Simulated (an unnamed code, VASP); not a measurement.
# AlAs in two plane-wave programs, part 2 of 2

One calculation is typed for both programs; each brings its own data sets and cutoff. How far apart do they land? The cell is taken from a series of VASP runs on this material, whose earlier steps may have relaxed, scaled or displaced it; both programs get it as it stands.

VASP 6.6.1 and the unnamed code.

So far. Step 2 (VASP: band structure, HSE06): The k-mesh is coarse for exact exchange; levels may shift by about 0.1 eV on a finer one.

### Step 3. The unnamed code: band structure, HSE06

Level of this step: the unnamed code beside VASP: Kohn-Sham DFT, plane waves, HSE06 (unnamed code).

The unnamed code runs on its default PAW (the set named soft_2) files.

The same cell, functional, mesh and smearing now go to the unnamed code, which takes its cutoff from its data sets.

File input.yaml:

```yaml
crystal:
  lattice:
    - [0.0, 2.8304, 2.8304]
    - [2.8304, 0.0, 2.8304]
    - [2.8304, 2.8304, 0.0]
  atoms:
    - { symbol: Al, position: [0.0, 0.0, 0.0] }
    - { symbol: As, position: [0.25, 0.25, 0.25] }
hamiltonian:
  xc: { exchange: pbe, correlation: pbe, exx: { coeff: 0.25, omega: 0.2 } }
  pseudopotentials: { kind: paw }
kpoints:
  mp_grid: { grid: [4, 4, 4] }
  band_path:
    path:
      - [0.0, 0.0, 0.0]
      - [0.5, 0.0, 0.5]
      - [0.5, 0.21429, 0.71429]
      - [0.41071, 0.33929, 0.75]
      - [0.16071, 0.16071, 0.32143]
      - [0.21429, 0.21429, 0.21429]
      - [0.55357, 0.39286, 0.55357]
      - [0.58929, 0.25, 0.66071]
      - [0.5, 0.28571, 0.71429]
      - [0.5, 0.5, 0.5]
      - [0.375, 0.375, 0.75]
      - [0.5, 0.0, 0.5]
    npoints: 1
scf:
  occupations: { method: gaussian, width: 0.02 }
  n_extra_bands: 7
output:
  forces: true
  stress: true
  eigenvalues: true
```

Run with:

```sh
$ dft run input.yaml --threads 4 --pin off --max-ram 9216MiB --backend cpu --events-out ev --progress --plain --runs-dir out
```

Numbers of over 12 decimals in the logs are rounded to 6 here.

Output:

```text
Warning: output.stress: scf.convergence.dr2_threshold = 1e-7 eV (the SCF's general default) is looser than the 2e-10 eV advised for a printed stress (1e-10 eV for each atom of the cell: 2). What an SCF threshold leaves in a stress goes as its square root, and in the free energy as the threshold itself, and one threshold admits the most on a small cell: [figures from the program's tests cut] Set scf.convergence.dr2_threshold to 2e-10 eV or tighter. The threshold is an SCF's pass mark: one that does not reach it within its budget of iterations ends unconverged, or closes short of it on a stop that the run arms, and scf.convergence.dr2_threshold's page says what that costs each kind of run
Warning: output.stress: scf.exx.energy_threshold = 1e-6 eV is looser than the 2e-8 eV advised for a stress under a hybrid functional (1e-8 eV for each atom of the cell: 2). Every SCF of the exchange loop can meet its threshold on dr2 while the loop round them stops early: no threshold on dr2 bounds what that leaves in the stress. Set scf.exx.energy_threshold to 2e-8 eV or tighter. The threshold is the loop's pass mark: a loop that does not reach it within its budget of cycles ends unconverged, and scf.exx.energy_threshold's page has the law
scf.n_extra_bands = 7 over 9 filled bands (N_el = 18.0): the run solves 16 bands
Engine: dft, aarch64-unknown-linux-gnu
Pseudopotentials: kind: paw
Pseudopotential: Al, paw, valence charge 3, recommended cutoff 420 eV (normal), Al.paw
Pseudopotential: As, paw, valence charge 15, recommended cutoff 420 eV (normal), As.paw
Functional definition: unnamed
  parameter a_1 = 0.25
  parameter omega_1 = 0.2/angstrom
  exchange = pbe_x + (-a_1)*pbe_x_sr(omega_1) + a_1*exact_x_sr(omega_1)
  correlation = pbe_c
Crystal: 2 atoms, lattice volume = 45.350 Å³
Basis set: ecut = 420 eV, 893 PW (Γ), exchange–correlation on 54×54×54 points (8 copies of the dense FFT grid, shifted against one another)
Bands: 16, of which v1, the nominal top of the filled ones, is band 9 counted from 1 (8 counted from 0)
Symmetry: 24 space group operations
Space group: F-43m (ITA 216), of the structure as read, at distance tolerance 3.6e-5 Å
k-points: 8 of 64 (time reversal used)
Non-local potential: Al, projectors of the file, l = 0: 2, l = 1: 2, l = 2: 1
Non-local potential: As, projectors of the file, l = 0: 2, l = 1: 2, l = 2: 3, l = 3: 1
PAW form: soft (Blöchl's): semilocal exchange-correlation on the pseudo side does not see the compensation charge
PAW frozen core: Al, regenerated for the run's functional, and the local potential with it (the file was generated under x = pbe(κ = 0.804, μ = 0.219515), c = pbe(β = 0.066725))
PAW frozen core: As, regenerated for the run's functional, and the local potential with it (the file was generated under x = pbe(κ = 0.804, μ = 0.219515), c = pbe(β = 0.066725))
PAW one-centre angular grid: Al, 110 points (default); XC on 64 Gauss nodes
PAW one-centre angular grid: As, 590 points (default); XC on 64 Gauss nodes
Initial density: superposition of atomic densities (neutral atoms: chi_scale 0, normalization atom), corrected by the library's trained network
Initial wavefunctions: pseudopotential atomic-orbital guess
Functional: x = pbe(κ = 0.804, μ = 0.219515), c = pbe(β = 0.066725), warm-up for x = pbe(κ = 0.804, μ = 0.219515) + 0.25 (exact − pbe) at short range (hse, ω = 0.2 Å⁻¹), c = pbe(β = 0.066725)
SCF iter   1: F=—  HF=-5394.484398 eV  |F-HF|=—  |Δ(HF+E_count)|=         —  Δρ=7.30e-4  dr2=1.42e-4  ethr=1.77e-3  ⟨swp⟩=2.0  Hψ=897  notcnv=0
preconditioner: auto → none  [insulator: Δε(μ)=1.419 eV  Ē_g=12.240 eV  σ=0.020 eV  W_gap=1.00  n_scr=14 (ndim 8)  ℏωp=15.6 eV  f_vac=0.006  D(μ)=0.00/eV (n_scr^D=0)]
SCF iter   2: F=-5394.484485 eV  HF=-5394.484444 eV  |F-HF|=4.06e-5  |Δ(HF+E_count)|=   4.61e-5  Δρ=3.22e-4  dr2=2.38e-5  ethr=7.89e-7  ⟨swp⟩=4.1  Hψ=312  notcnv=0  defer=2
SCF 1 stopped early in 2 iterations: F = -5394.484485 eV  dr2 = 2.38e-5
  greatest PAW one-centre occupation: 0.999 electrons in one spin orbital (limit 2), on the As atom at site 1 (counted from 0), in its partial waves of l = 2
Initial density: handed on by an earlier stage of this run
Initial wavefunctions: those handed on with the density
Functional: x = pbe(κ = 0.804, μ = 0.219515) + 0.25 (exact − pbe) at short range (hse, ω = 0.2 Å⁻¹), c = pbe(β = 0.066725)
Exchange kernel: α = 0.2500, screened, ω = 0.2000 Å⁻¹, Wigner–Seitz truncation, v(0) = 1102.9137 eV·Å³, q-mesh 4×4×4, nearest image of the exchange supercell L = 16.01 Å, pair-density grid 15×15×15, without the augmentation charges, whose exchange is taken in its separable form by FFT convolution over the k-point mesh (sized by the pseudopotential files, 24×24×24 at the most), smooth part of the exact exchange by density-matrix convolution
Frozen-core exchange: fock
SCF iter   1: F=—  HF=-5396.235498 eV  |F-HF|=—  |Δ(HF+E_count)|=         —  Δρ=4.33e-3  dr2=5.86e-3  ethr=1.32e-6  ⟨swp⟩=7.0  Hψ=617  notcnv=0
preconditioner: auto → none  [insulator: Δε(μ)=2.094 eV  Ē_g=13.722 eV  σ=0.020 eV  W_gap=1.00  n_scr=14 (ndim 8)  ℏωp=15.6 eV  f_vac=0.006  D(μ)=0.00/eV (n_scr^D=0)]
SCF iter   2: F=—  HF=-5396.227632 eV  |F-HF|=—  |Δ(HF+E_count)|=   7.87e-3  Δρ=2.10e-3  dr2=1.40e-3  ethr=1.32e-6  ⟨swp⟩=4.0  Hψ=440  notcnv=0
SCF iter   3: F=—  HF=-5396.227413 eV  |F-HF|=—  |Δ(HF+E_count)|=   2.18e-4  Δρ=9.31e-4  dr2=4.13e-4  ethr=1.32e-6  ⟨swp⟩=3.0  Hψ=243  notcnv=0
SCF iter   4: F=—  HF=-5396.231054 eV  |F-HF|=—  |Δ(HF+E_count)|=   3.64e-3  Δρ=8.08e-4  dr2=1.14e-4  ethr=7.85e-7  ⟨swp⟩=4.1  Hψ=374  notcnv=0
SCF iter   5: F=—  HF=-5396.231008 eV  |F-HF|=—  |Δ(HF+E_count)|=   4.62e-5  Δρ=3.37e-4  dr2=2.18e-5  ethr=6.16e-7  ⟨swp⟩=2.0  Hψ=200  notcnv=0
iter 6 solved again at ethr=4.74e-9 eV; its pass at ethr=1.04e-7 eV (dr2=8.52e-7 eV) is discarded
SCF iter   6: F=—  HF=-5396.230999 eV  |F-HF|=—  |Δ(HF+E_count)|=   9.12e-6  Δρ=6.88e-5  dr2=4.09e-6  ethr=4.74e-9  ⟨swp⟩=3.8  Hψ=482  notcnv=0
SCF iter   7: F=-5396.231031 eV  HF=-5396.231032 eV  |F-HF|=3.09e-7  |Δ(HF+E_count)|=   3.32e-5  Δρ=5.13e-5  dr2=6.82e-7  ethr=4.51e-9  ⟨swp⟩=4.1  Hψ=318  notcnv=0  defer=1
SCF 2 stopped early in 7 iterations: F = -5396.231031 eV  dr2 = 6.82e-7
hybrid outer 1: dexx = +4.159e-3 eV, tail = 4.04e-5 eV
Exchange kernel: α = 0.2500, screened, ω = 0.2000 Å⁻¹, Wigner–Seitz truncation, v(0) = 1102.9137 eV·Å³, q-mesh 4×4×4, nearest image of the exchange supercell L = 16.01 Å, pair-density grid 15×15×15, without the augmentation charges, whose exchange is taken in its separable form by FFT convolution over the k-point mesh (sized by the pseudopotential files, 24×24×24 at the most), smooth part of the exact exchange by density-matrix convolution
Frozen-core exchange: fock
SCF iter   1: F=—  HF=-5396.231260 eV  |F-HF|=—  |Δ(HF+E_count)|=         —  Δρ=5.10e-5  dr2=4.57e-7  ethr=1.12e-6  ⟨swp⟩=3.6  Hψ=274  notcnv=0
preconditioner: auto → none  [insulator: Δε(μ)=2.107 eV  Ē_g=13.716 eV  σ=0.020 eV  W_gap=1.00  n_scr=14 (ndim 8)  ℏωp=15.6 eV  f_vac=0.009  D(μ)=0.00/eV (n_scr^D=0)]
SCF iter   2: F=—  HF=-5396.231260 eV  |F-HF|=—  |Δ(HF+E_count)|=   5.48e-8  Δρ=5.80e-6  dr2=1.98e-8  ethr=2.41e-9  ⟨swp⟩=4.0  Hψ=332  notcnv=0
SCF iter   3: F=-5396.231260 eV  HF=-5396.231260 eV  |F-HF|=3.58e-9  |Δ(HF+E_count)|=   1.01e-7  Δρ=6.24e-6  dr2=8.53e-9  ethr=2.49e-11  ⟨swp⟩=4.6  Hψ=421  notcnv=0  defer=1
SCF 3 converged in 3 iterations: F = -5396.231260 eV  dr2 = 8.53e-9
  Residual-converged pass: ⟨swp⟩=2.0  Hψ=170  notcnv=0  max |occ|·‖R‖ = 2.2e-6 eV (tolerance 2.4e-6 eV)  dr2=8.53e-9  dr2_onsite=2.63e-9  max |Δocc| = 0.0e0
hybrid outer 2: dexx = +1.840e-7 eV, tail = 2.99e-8 eV, Δε = 1.31e-3 eV (about 8.43e-5 eV left of the loop's levels)
NSCF: frozen V_eff on 12 k-points
hybrid SCF converged: 2 outer / 10 inner (+2 warm-up), last move |dexx| = 1.84e-7 eV, tail = 2.99e-8 eV
Stability not checked: this state was not tested for a lower state beside it, because the functional holds exact exchange (a hybrid, or Hartree-Fock), whose exchange loop this test does not read (fock_operator; see scf.lower_state_search)
Free energy (F): -5396.231260 eV
Frozen-core exchange: fock
Harris-Foulkes:  -5396.231260 eV  (|F-HF|=3.58e-9)
Internal energy: -5396.231260 eV  (E = F + TS)
E sigma→0 (E₀):  -5396.231260 eV
Fermi energy:    6.980396 eV
--- Per-component energies (eV) ---
  E_band       = -310.688851
  E_kinetic    = 126.553481
  E_local      = -2115.335522  (includes V_loc(G=0)·N_el)
  E_nonlocal   = -660.967356
  E_hartree    = 1133.179737
  E_xc         = -96.550955
  E_vxc        = -87.650555  (∫ρ·V_xc dr)
  E_exx        = -65.265881  (= α·E_x^exact, valence–valence)
  E_paw        = -2260.703671  (= ΣΔE_a)
  E_vpaw       = 290.881998  (= ΣTr[D̂ρ^β])
  E_aug_tail   = 0.000006  (compensation charges beyond the density's cutoff)
  E_ewald      = -1456.336059
  E_core_change = -0.805040  (= ΣΔE_core)
  E_smearing   = -0.000000  (= −TS)
  E_closure    = -0.000000  (closes the sum)
  Σ components = -5396.231260   (vs F -5396.231260, Δ=0.00e0)
--- Forces (eV/Å), atoms counted from 1 ---
  atom   1  Al     0.00000000    -0.00000000     0.00000000
  atom   2  As    -0.00000000    -0.00000000     0.00000000
  max |Σ_I F_I| component: 2.01e-16 eV/Å
--- Stress (GPa, compression-positive) ---
        1.165032       0.000000       0.000000
        0.000000       1.165032       0.000000
       -0.000000       0.000000       1.165032
  P = ⅓ Tr σ = 1.1650 GPa (11.650 kbar)
--- Band table (eV; the first three rows and the last of 8) ---
  k-point 0: bands = [... 5 lower, -7.1121, 5.9270, 5.9270, 5.9270, 8.9343, 11.1090, 11.1090, 11.1090, ... 3 higher]
  k-point 1: bands = [... 5 lower, -6.4643, 2.2948, 5.4127, 5.4127, 9.4148, 11.7676, 11.7676, 13.4301, ... 3 higher]
  k-point 2: bands = [... 5 lower, -5.5065, -0.1805, 5.0285, 5.0285, 8.9001, 11.4914, 11.4914, 14.6470, ... 3 higher]
  k-point 7: bands = [... 5 lower, -4.8420, 0.3588, 2.4799, 2.8910, 11.0414, 12.6085, 12.6684, 12.8763, ... 3 higher]
```

Wall time 14 s (4 threads of Arm Neoverse V1, shared host); peak memory 0.62 GiB; 51 s of CPU time.

In the SCF lines HF is the Harris–Foulkes energy and dr2 the Hartree energy of the density residual, in eV; the loop may stop once dr2 is under the threshold and the program's other checks hold. Hψ counts applications of the Hamiltonian.

### Step 4. Side by side

Known differences besides the potentials themselves: exact exchange at q = 0 is treated differently, which shows on coarse meshes; VASP keeps PBE cores, the unnamed code makes them for the functional; the data sets hold 18 valence electrons in the unnamed code (default PAW (the set named soft_2) files) and 8 in VASP; the cutoff is 420 eV in the unnamed code and 400 eV in VASP; VASP takes a coarser grid for exact exchange (PRECFOCK = Fast). Total energies have different zeros and are not compared.

Compared:

| quantity | unnamed code | VASP | difference |
| --- | --- | --- | --- |
| pressure (GPa) | 1.17 | 0.91 | +0.26 |
| gap over the path points (eV) | 2.107 | 2.118 | -0.011 |

Levels at points of the path, from each program's valence-band top (eV; 3 filled, then empty):

| k (reciprocal lattice) | unnamed code | VASP |
| --- | --- | --- |
| 0.000 0.000 0.000 | 0.00 0.00 0.00 3.01 5.18 5.18 | 0.00 0.00 0.00 2.99 5.17 5.17 |
| 0.500 0.000 0.500 | -5.95 -2.38 -2.38 2.11 3.02 11.66 | -5.97 -2.38 -2.38 2.12 3.02 11.68 |
| 0.500 0.214 0.714 | -5.59 -3.39 -3.01 4.77 5.97 7.14 | -5.62 -3.39 -3.01 4.78 5.97 7.14 |
| 0.411 0.339 0.750 | -5.65 -3.67 -2.17 3.31 5.90 8.47 | -5.67 -3.66 -2.17 3.31 5.90 8.47 |
| 0.161 0.161 0.321 | -3.41 -1.69 -0.33 4.61 5.57 5.89 | -3.42 -1.69 -0.34 4.59 5.56 5.89 |
| 0.214 0.214 0.214 | -3.03 -0.41 -0.41 3.61 5.79 5.79 | -3.04 -0.42 -0.42 3.59 5.78 5.78 |
| 0.554 0.393 0.554 | -5.90 -2.33 -1.25 3.85 5.59 6.52 | -5.91 -2.33 -1.26 3.85 5.59 6.52 |
| 0.589 0.250 0.661 | -5.65 -3.67 -2.17 3.31 5.90 8.47 | -5.67 -3.66 -2.17 3.31 5.90 8.47 |
| 0.500 0.286 0.714 | -5.56 -3.55 -2.78 5.00 6.17 7.01 | -5.58 -3.55 -2.78 5.02 6.17 7.00 |
| 0.500 0.500 0.500 | -6.11 -0.90 -0.90 2.97 5.56 5.56 | -6.12 -0.90 -0.90 2.96 5.57 5.57 |

Among the levels compared at these points, filled levels agree within 23 meV and empty ones within 21 meV.

### Step 5. What came out

* difference in gap over the path points (band structure, HSE06): -0.011 eV

What this shows: The difference in gap over the path points is -0.011 eV (band structure, HSE06), within the 0.08 eV picked in this series as the mark of a large difference. Such differences can come from data sets, numerical settings and the points named under the comparisons, not from the functional's error against experiment.

[Lines on the potential files, build, host, timing and source positions are cut from VASP's logs without a mark.]

[Logs are printed without paths, hosts, clocks, repeated set-up lines and the standing remarks that a program may print on its own settings, such as how far it seeks lower states.]

[Hosts, paths, dates, database ids (printed as entryN), source tags and the programs' standing remarks are cut or masked in the printed files.]
